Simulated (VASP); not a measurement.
# A VASP study of BaCuSe2 (PBE + D3): structure first, properties next, part 2 of 5

Wanted: the relaxed cell of BaCuSe2 and its properties. The cell is invented: it takes the structure of a Materials Project entry for BaCuS2 (space group 119 there), with some of its atoms replaced by other elements, volume scaled by an estimate. It may not be a known or stable phase.

VASP 6.6.1; PBE with D3, no spin polarisation; plane waves and PAW (Ba_sv, Se, Cu); invented cell.

Still holding for the runs below: This run has no spin polarisation, although Cu can carry a moment. Its electron count is odd, so without a moment it is a metal by construction.

So far. Step 2 (Rough relaxation of the start cell): It ends with a largest force of 0.036 eV/Å and a pressure of 0.11 GPa.

## (3) Relaxing cell and atoms (PBE + D3)

Properties are meant for the cell that this level of theory prefers, so cell and atoms are relaxed first (ISIF = 3) until forces and stress are small; EDIFFG sets the threshold.

File INCAR:

```
SYSTEM = BaCuSe2
PREC = Accurate
ENCUT = 400
EDIFF = 1E-06
NELM = 100
ISMEAR = -1
SIGMA = 0.05
LREAL = .FALSE.
ALGO = Normal
GGA = PE
IVDW = 11
NBANDS = 22
LORBIT = 11
LWAVE = .FALSE.
LCHARG = .FALSE.
KPAR = 2
IBRION = 2
NSW = 60
ISIF = 3
EDIFFG = -0.01
```

File POSCAR:

```
BaCuSe2
1.0
   -2.0844476799      2.0844476799      5.7378797049
    2.0844476799     -2.0844476799      5.7378797049
    2.0844476799      2.0844476799     -5.7378797049
Ba Se Cu
1 2 1
Direct
    0.0000000000      0.0000000000      0.0000000000
    0.6422989016      0.6422989016      0.0000000000
    0.3577010984      0.3577010984      0.0000000000
    0.7500000000      0.2500000000      0.5000000000
```

File KPOINTS:

```
Automatic mesh
0
Gamma
8 8 8
0 0 0
```

PAW data sets: Ba_sv, Se and Cu (PBE family, release 64).

Command:

```sh
$ mpirun -np 2 vasp_std
```

The log of the run:

```text
[... set-up lines as in an earlier step ...]
 entering main loop
       N       E                     dE             d eps       ncg     rms          rms(c)
DAV:   1     0.232310099844E+03    0.23231E+03   -0.11791E+04  2596   0.121E+03
DAV:   2     0.476429319531E+01   -0.22755E+03   -0.21495E+03  2846   0.291E+02
DAV:   3    -0.178976632306E+02   -0.22662E+02   -0.21472E+02  3480   0.986E+01
DAV:   4    -0.188872161725E+02   -0.98955E+00   -0.98304E+00  3646   0.191E+01
DAV:   5    -0.189269074575E+02   -0.39691E-01   -0.39642E-01  3780   0.354E+00    0.150E+01
DAV:   6    -0.222198743393E+02   -0.32930E+01   -0.70200E+01  2854   0.189E+02    0.136E+01
DAV:   7    -0.169571829166E+02    0.52627E+01   -0.16012E+01  3028   0.857E+01    0.518E+00
DAV:   8    -0.165870677894E+02    0.37012E+00   -0.37837E+00  4088   0.498E+01    0.230E+00
DAV:   9    -0.166133248708E+02   -0.26257E-01   -0.71652E-01  4142   0.186E+01    0.862E-01
DAV:  10    -0.166077691908E+02    0.55557E-02   -0.76586E-02  3992   0.785E+00    0.279E-01
DAV:  11    -0.166082251171E+02   -0.45593E-03   -0.10995E-02  4016   0.281E+00    0.199E-01
DAV:  12    -0.166082865563E+02   -0.61439E-04   -0.23560E-03  4012   0.896E-01    0.189E-02
DAV:  13    -0.166082985190E+02   -0.11963E-04   -0.14935E-04  3734   0.721E-02    0.145E-02
DAV:  14    -0.166082999745E+02   -0.14555E-05   -0.12101E-05  3466   0.245E-02    0.422E-03
DAV:  15    -0.166083003087E+02   -0.33425E-06   -0.16883E-06  2382   0.358E-02
   1 F= -.17594579E+02 E0= -.17582976E+02  d E =-.175946E+02
 curvature:   0.00 expect dE= 0.000E+00 dE for cont linesearch  0.000E+00
 trial: gam= 0.00000 g(F)=  0.702E-04 g(S)=  0.208E-03 ort = 0.000E+00 (trialstep = 0.100E+01)
 search vector abs. value=  0.278E-03
 bond charge predicted
       N       E                     dE             d eps       ncg     rms          rms(c)
DAV:   1    -0.166102393476E+02   -0.19394E-02   -0.21665E-02  3454   0.154E+00    0.151E-01
DAV:   2    -0.166101185278E+02    0.12082E-03   -0.26728E-03  3472   0.160E+00    0.113E-01
DAV:   3    -0.166099174561E+02    0.20107E-03   -0.96501E-04  3140   0.111E+00    0.575E-02
DAV:   4    -0.166098539058E+02    0.63550E-04   -0.17426E-04  4150   0.265E-01    0.125E-02
DAV:   5    -0.166098534486E+02    0.45721E-06   -0.16509E-05  4118   0.592E-02    0.483E-03
DAV:   6    -0.166098533572E+02    0.91429E-07   -0.16344E-06  2288   0.281E-02
   2 F= -.17594826E+02 E0= -.17583229E+02  d E =-.247096E-03
[...]
3 F= -.17595148E+02 E0= -.17583573E+02  d E =-.568544E-03
[...]
4 F= -.17595287E+02 E0= -.17583775E+02  d E =-.139577E-03
[...]
5 F= -.17595290E+02 E0= -.17583811E+02  d E =-.142084E-03
[...]
6 F= -.17595294E+02 E0= -.17583806E+02  d E =-.146358E-03
[...]
7 F= -.17595324E+02 E0= -.17583847E+02  d E =-.293545E-04
 trial-energy change:   -0.000029  1 .order   -0.000031   -0.000036   -0.000026
 step:   3.5516(harm=  3.5516)  dis= 0.00286  next Energy=   -17.595358 (dE=-0.641E-04)
 bond charge predicted
       N       E                     dE             d eps       ncg     rms          rms(c)
DAV:   1    -0.166113131908E+02    0.15270E-03   -0.14237E-02  2690   0.868E-01    0.831E-02
DAV:   2    -0.166112838687E+02    0.29322E-04   -0.74163E-04  3948   0.550E-01    0.485E-02
DAV:   3    -0.166112545965E+02    0.29272E-04   -0.20881E-04  3516   0.487E-01    0.369E-02
DAV:   4    -0.166112315181E+02    0.23078E-04   -0.63977E-05  3732   0.221E-01    0.828E-03
DAV:   5    -0.166112315125E+02    0.56070E-08   -0.78166E-06  3550   0.229E-02
   8 F= -.17595354E+02 E0= -.17583905E+02  d E =-.593971E-04
 curvature:  -1.91 expect dE=-0.893E-04 dE for cont linesearch -0.333E-06
 trial: gam= 1.23572 g(F)=  0.487E-07 g(S)=  0.466E-04 ort =-0.260E-05 (trialstep = 0.587E+00)
 search vector abs. value=  0.996E-04
 reached required accuracy - stopping structural energy minimisation
```

The job ended after 6.2 min (2 MPI ranks of AMD EPYC 7R43, shared host; peak memory 0.66 GiB; 12 min of CPU time).

Parts of OUTCAR (step 3):

```text
  LATTYP: Found a body centered tetragonal cell.
 ALAT       =     4.1688953598
 C/A-ratio  =     2.7527098714

The static configuration has the point symmetry D_2d.

 Found     59 irreducible k-points:

   k-points           NKPTS =     59   k-points in BZ     NKDIM =     59   number of bands    NBANDS=     22

   dimension x,y,z NGX =    42 NGY =   42 NGZ =   42
   dimension x,y,z NGXF=    84 NGYF=   84 NGZF=   84

   ENCUT  =  400.0 eV  29.40 Ry    5.42 a.u.  10.52 10.52 10.52*2*pi/ulx,y,z

   NELECT =      33.0000    total number of electrons

 Edisp (eV)   -0.98386

 E-fermi :   3.4295

 k-point     1 :       0.0000    0.0000    0.0000
  band No.  band energies     occupation
    ...
     12       1.1643      2.00000
     13       1.5445      2.00000
     14       1.5445      2.00000
     15       3.4053      1.23712
     16       3.4053      1.23711
     17       4.4328      0.00000
     18       4.6628      0.00000
     19       5.8032      0.00000
     20       8.1837      0.00000
     21       8.5303      0.00000
    ...

 k-point     2 :       0.1250    0.0000   -0.0000
  band No.  band energies     occupation
    ...
     12       1.1131      2.00000
     13       1.4232      2.00000
     14       1.7135      2.00000
     15       2.8724      1.99997
     16       3.2694      1.92184
     17       4.3141      0.00000
     18       5.0306      0.00000
     19       6.4709      0.00000
     20       8.1188      0.00000
     21       8.5167      0.00000
    ...

 Edisp (eV)   -0.98412

  Total       0.03903     0.03903     0.02861     0.00000     0.00000     0.00000
  in kB       0.62762     0.62762     0.46006     0.00000     0.00000     0.00000
  external pressure =        0.57 kB  Pullay stress =        0.00 kB

  energy-cutoff  :      400.00
  volume of cell :       99.63
      direct lattice vectors                 reciprocal lattice vectors
    -2.092342636  2.092342636  5.689639388     0.000000000  0.238966597  0.087879032
     2.092342636 -2.092342636  5.689639388     0.238966597  0.000000000  0.087879032
     2.092342636  2.092342636 -5.689639388     0.238966597  0.238966597  0.000000000

 POSITION                                       TOTAL-FORCE (eV/Angst)
 -----------------------------------------------------------------------------------
     -0.00000      0.00000      0.00000         0.000000     -0.000000      0.000000
      0.00000      0.00000      7.31239        -0.000000      0.000000      0.000710
      0.00000      0.00000      4.06689        -0.000000      0.000000     -0.000710
      0.00000      2.09234      2.84482         0.000000     -0.000000      0.000000
 -----------------------------------------------------------------------------------
    total drift:                               -0.000002      0.000002      0.000000

  FREE ENERGIE OF THE ION-ELECTRON SYSTEM (eV)
  ---------------------------------------------------
  free  energy   TOTEN  =       -17.5953536496 eV

  energy  without entropy=      -17.5724566864  energy(sigma->0) =      -17.58390517

 total charge
# of ion       s       p       d       tot
------------------------------------------
    1        2.008   5.606   0.307   7.921
    2        1.452   2.356   0.030   3.838
    3        1.452   2.356   0.030   3.838
    4        0.398   0.366   9.187   9.951
--------------------------------------------------
tot          5.310  10.683   9.555  25.548

[... 2 parts as in an earlier step ...]

[... 7 further parts left out ...]
```

Relaxation path:

```
step  energy less that of the first step (eV)  largest force (eV/Å)  pressure (GPa)  volume (Å³)
   1                                   0.0000                0.0270            0.03        99.72
   2                                  -0.0002                0.0187            0.02        99.79
   3                                  -0.0006                0.0065           -0.13        99.98
   4                                  -0.0007                0.0148           -0.04        99.77
   5                                  -0.0007                0.0194            0.02        99.65
   6                                  -0.0007                0.0181            0.00        99.68
   7                                  -0.0007                0.0130            0.03        99.67
   8                                  -0.0008                0.0007            0.06        99.63
```

```
conventional cell, symmetrised  before   after  change
                         a (Å)   4.169   4.185  +0.4 %
                         b (Å)   4.169   4.185  +0.4 %
                         c (Å)  11.476  11.379  -0.8 %
              volume (Å³/atom)   24.93   24.91  -0.1 %
```

Final coordinates:

```
Ba Se Cu
1.0
    -2.09234    2.09234    5.68964
     2.09234   -2.09234    5.68964
     2.09234    2.09234   -5.68964
Ba Se Cu
1 2 1
Direct
  0.00000 0.00000 0.00000
  0.64261 0.64261 0.00000
  0.35739 0.35739 0.00000
  0.75000 0.25000 0.50000
```

Numbers from this step:

```yaml
irreducible_k_points: 59
free_energy_toten: -17.60 eV
energy_at_zero_smearing: -17.58 eV
fermi_energy: 3.429 eV
pressure: 0.05718 GPa
scf_cycles_over_all_ionic_steps: 56
```

It ends with a largest force of 0.001 eV/Å and a pressure of 0.06 GPa.

## (4) Density, ELF and potential (PBE + D3)

The relaxed cell gets a fresh self-consistent run, on a basis set for its own volume, to fix the density and to check the remaining stress.

Edit INCAR of step 3 so:

```diff
@@ -14,7 +14,5 @@
 LWAVE = .FALSE.
-LCHARG = .FALSE.
-KPAR = 2
-IBRION = 2
-NSW = 60
-ISIF = 3
-EDIFFG = -0.01
+LCHARG = .TRUE.
+ISIF = 2
+LELF = .TRUE.
+LVHAR = .TRUE.
```

File POSCAR:

```
BaCuSe2
1.0
   -2.0923426358      2.0923426358      5.6896393880
    2.0923426358     -2.0923426358      5.6896393880
    2.0923426358      2.0923426358     -5.6896393880
Ba Se Cu
1 2 1
Direct
    0.0000000000      0.0000000000      0.0000000000
    0.6426053901      0.6426053901      0.0000000000
    0.3573946099      0.3573946099      0.0000000000
    0.7500000000      0.2500000000      0.5000000000
```

KPOINTS is that of step 3.

Command:

```sh
$ mpirun -np 2 vasp_std
```

The log of the run:

```text
[banner, memory and clock lines left out]
running    2 mpi-ranks, on    1 nodes
 distrk:  each k-point on    2 cores,    1 groups
 distr:  one band on    1 cores,    2 groups

 POSCAR found type information on POSCAR BaSeCu
 POSCAR found :  3 types and       4 ions
 LDA part: xc-table for (Slater+PW92), standard interpolation
 POSCAR, INCAR and KPOINTS ok, starting setup
 FFT: planning ... GRIDC
 FFT: planning ... GRID_SOFT
 FFT: planning ... GRID
 WAVECAR not read
 entering main loop
       N       E                     dE             d eps       ncg     rms          rms(c)
DAV:   1     0.236939645203E+03    0.23694E+03   -0.11889E+04  2596   0.122E+03
DAV:   2     0.548382636009E+01   -0.23146E+03   -0.21796E+03  2926   0.294E+02
DAV:   3    -0.178558498777E+02   -0.23340E+02   -0.21989E+02  3526   0.995E+01
DAV:   4    -0.188553035770E+02   -0.99945E+00   -0.99167E+00  3610   0.192E+01
DAV:   5    -0.188987677170E+02   -0.43464E-01   -0.43416E-01  3724   0.370E+00    0.149E+01
DAV:   6    -0.221317991274E+02   -0.32330E+01   -0.69287E+01  2854   0.189E+02    0.135E+01
DAV:   7    -0.169486634755E+02    0.51831E+01   -0.15785E+01  3052   0.851E+01    0.513E+00
DAV:   8    -0.165918067468E+02    0.35686E+00   -0.37395E+00  4034   0.496E+01    0.232E+00
DAV:   9    -0.166161255851E+02   -0.24319E-01   -0.71304E-01  4166   0.187E+01    0.859E-01
DAV:  10    -0.166106001191E+02    0.55255E-02   -0.73679E-02  4030   0.764E+00    0.273E-01
DAV:  11    -0.166111024845E+02   -0.50237E-03   -0.10167E-02  4004   0.265E+00    0.198E-01
DAV:  12    -0.166111633695E+02   -0.60885E-04   -0.22189E-03  4034   0.861E-01    0.192E-02
DAV:  13    -0.166111736150E+02   -0.10245E-04   -0.13803E-04  4018   0.754E-02    0.147E-02
DAV:  14    -0.166111750714E+02   -0.14564E-05   -0.10596E-05  3190   0.232E-02    0.500E-03
DAV:  15    -0.166111752560E+02   -0.18464E-06   -0.17647E-06  2458   0.368E-02
   1 F= -.17595297E+02 E0= -.17583849E+02  d E =-.228962E-01
```

It took 1.7 min on 2 MPI ranks; peak memory 0.4 GiB.

OUTCAR, selected parts (step 4):

```text
  LATTYP: Found a body centered tetragonal cell.
 ALAT       =     4.1846852716
 C/A-ratio  =     2.7192675285

The static configuration has the point symmetry D_2d.

 Found     59 irreducible k-points:

   ENCUT  =  400.0 eV  29.40 Ry    5.42 a.u.  10.46 10.46 10.46*2*pi/ulx,y,z

   NELECT =      33.0000    total number of electrons

 E-fermi :   3.4295

 k-point     1 :       0.0000    0.0000    0.0000
  band No.  band energies     occupation
    ...
     12       1.1646      2.00000
     13       1.5445      2.00000
     14       1.5445      2.00000
     15       3.4054      1.23707
     16       3.4054      1.23707
     17       4.4328      0.00000
     18       4.6627      0.00000
     19       5.8031      0.00000
     20       8.1836      0.00000
     21       8.5305      0.00000
    ...

 k-point     2 :       0.1250    0.0000   -0.0000
  band No.  band energies     occupation
    ...
     12       1.1134      2.00000
     13       1.4233      2.00000
     14       1.7136      2.00000
     15       2.8724      1.99997
     16       3.2694      1.92182
     17       4.3142      0.00000
     18       5.0305      0.00000
     19       6.4708      0.00000
     20       8.1187      0.00000
     21       8.5167      0.00000
    ...

 Edisp (eV)   -0.98412

  Total       0.02111     0.02111     0.01159     0.00000     0.00000     0.00000
  in kB       0.33953     0.33953     0.18639     0.00000     0.00000     0.00000
  external pressure =        0.29 kB  Pullay stress =        0.00 kB

 POSITION                                       TOTAL-FORCE (eV/Angst)
 -----------------------------------------------------------------------------------
      0.00000      0.00000      0.00000        -0.000000      0.000000      0.000000
      0.00000      0.00000      7.31239         0.000000     -0.000000      0.000734
      0.00000      0.00000      4.06689         0.000000     -0.000000     -0.000734
     -0.00000      2.09234      2.84482        -0.000000      0.000000     -0.000000
 -----------------------------------------------------------------------------------
    total drift:                               -0.000002      0.000002      0.000000

  FREE ENERGIE OF THE ION-ELECTRON SYSTEM (eV)
  ---------------------------------------------------
  free  energy   TOTEN  =       -17.5952973931 eV

  energy  without entropy=      -17.5724012124  energy(sigma->0) =      -17.58384930

[... 5 parts as in an earlier step ...]

[... 7 further parts left out ...]
```

Numbers from this step:

| Property | Result |
| --- | --- |
| SCF cycles | 15 |
| pressure | 0.02885 GPa |

Valence electrons inside each PAW sphere by angular momentum. Sphere charges, by row:

```
atom  s (e)  p (e)  d (e)  tot (e)
 Ba1  2.008  5.606  0.307    7.921
 Se2  1.452  2.356   0.03    3.838
 Se3  1.452  2.356   0.03    3.838
 Cu4  0.398  0.366  9.187    9.951
```

Valence density in the ac plane of the conventional cell at fractional y = 0.000, with atoms of Ba and Se and Cu within 0.2 Å of it. It is the smooth field of the valence electrons, not physical close to the nuclei.

Ten steps, logarithmic in the rise over the least value, from '0' (0 e/Å³) to '9' (14 e/Å³), each cell a mean:
```
45542111113454
44321111112344
22211111111122
11111222211111
11112466532111
22224799853222
33333689853333
34433344433343
03432222223442
34332111112344
33221111111233
21111111111112
22211111111122
33321111112233
34432111112343
03432111112442
34321110112334
32211100011223
11111000001111
11110011100111
11111111111111
33211111111223
55432111112345
34542111113454
```
Columns run along a (4.2 Å), rows up along c (11.4 Å), edges of the conventional cell, whose origin can differ from the input's. Atoms in or near the plane, at fractional coordinates: Ba at (0.00, 0.00), Se at (0.00, 0.64), Se at (0.00, 0.36), Cu at (0.50, 0.75).

ELF in the ac plane of the conventional cell at fractional y = 0.000, with atoms of Ba and Se and Cu within 0.2 Å of it. It is the smooth field of the valence electrons, not physical close to the nuclei.

Ten even steps from '0' (0.01) to '9' (0.89), each cell a mean:
```
78995100027998
99852000003799
65310111110245
00011221211000
11122111122211
65421000012356
88742100013688
78974211125897
57986321247986
88986311247898
87753100024678
33221000001233
55442100013455
89986310257898
78998510379998
58998510379996
88986300147898
87752000013678
43210000000134
00000000000000
11000000000011
87520000001467
99973000015899
58996100038997
```
Columns run along a (4.2 Å), rows up along c (11.4 Å), edges of the conventional cell, whose origin can differ from the input's. Atoms in or near the plane, at fractional coordinates: Ba at (0.00, 0.00), Se at (0.00, 0.64), Se at (0.00, 0.36), Cu at (0.50, 0.75).

Electrostatic potential energy in the ac plane of the conventional cell at fractional y = 0.000, with atoms of Ba and Se and Cu within 0.2 Å of it. With pseudopotentials it is smooth inside the atoms' cores, unlike the true potential.

Values in eV, 24 rows by 14 columns, each cell a mean:
```
-29 -24 -17 -11  -6  -1   1   1   0  -3  -8 -14 -21 -27
-16 -14 -10  -6  -2   1   2   2   1   0  -4  -8 -12 -15
 -6  -5  -3  -1   1   2   2   2   2   1   0  -2  -4  -6
  1   1   1   2   1   0  -2  -3  -1   1   1   2   1   1
  3   3   3   1  -4 -16 -27 -30 -23 -10   0   2   3   3
  2   2   2   0 -15 -35 -46 -47 -42 -26  -6   1   2   2
-18 -12  -4  -2 -12 -31 -42 -44 -38 -22  -5  -2  -7 -16
-41 -44 -28  -6  -3  -8 -16 -18 -13  -5  -3 -14 -38 -43
-21 -41 -39 -10  -1   1   1   1   1   1  -3 -23 -45 -32
-42 -40 -22  -4   1   2   2   2   2   2  -1 -10 -32 -42
-11  -6  -1   1   2   2   2   2   2   2   2   0  -3  -9
  2   3   3   3   2   2   1   1   2   2   3   3   3   2
  1   1   2   3   3   2   2   2   2   2   3   3   2   1
-25 -17  -5   1   3   3   3   3   3   3   2  -1 -10 -22
-37 -44 -30  -6   1   3   4   4   4   3  -1 -15 -40 -41
-23 -42 -38  -9   1   4   5   5   4   3  -2 -22 -45 -33
-41 -36 -17  -2   3   4   5   5   5   4   1  -7 -27 -40
 -6  -3   0   3   4   5   5   5   5   5   4   2  -1  -5
  3   3   4   4   5   5   5   5   5   5   5   4   4   3
  3   3   3   4   4   5   5   5   5   5   4   4   3   3
 -1   0   1   2   3   4   4   4   4   4   3   1   0  -1
 -9  -8  -6  -2   1   2   3   3   3   2  -1  -4  -7  -9
-21 -18 -13  -8  -3   0   2   2   1  -1  -5 -10 -15 -19
-33 -27 -19 -12  -6  -1   1   1   0  -3  -9 -15 -22 -30
```
Columns run along a (4.2 Å; values clipped at the 3rd and 97th percentile), rows up along c (11.4 Å), edges of the conventional cell, whose origin can differ from the input's. Atoms in or near the plane, at fractional coordinates: Ba at (0.00, 0.00), Se at (0.00, 0.64), Se at (0.00, 0.36), Cu at (0.50, 0.75).

In this run the pressure is 0.03 GPa, small enough to go on.

(Continued in part 3 of 5.)

[Lines on the potential files, build, host, timing and source positions are cut from VASP's logs without a mark.]

[Logs are printed without paths, hosts, clocks, repeated set-up lines and the standing remarks that a program may print on its own settings, such as how far it seeks lower states.]

[Hosts, paths, dates, database ids (printed as entryN), source tags and the programs' standing remarks are cut or masked in the printed files.]

[A measured line is paired with the nearest computed mode of its activity, which favours agreement.]

[In band tables of VASP the shares of atoms and orbitals are scaled to a sum of 1 inside the atoms' spheres.]
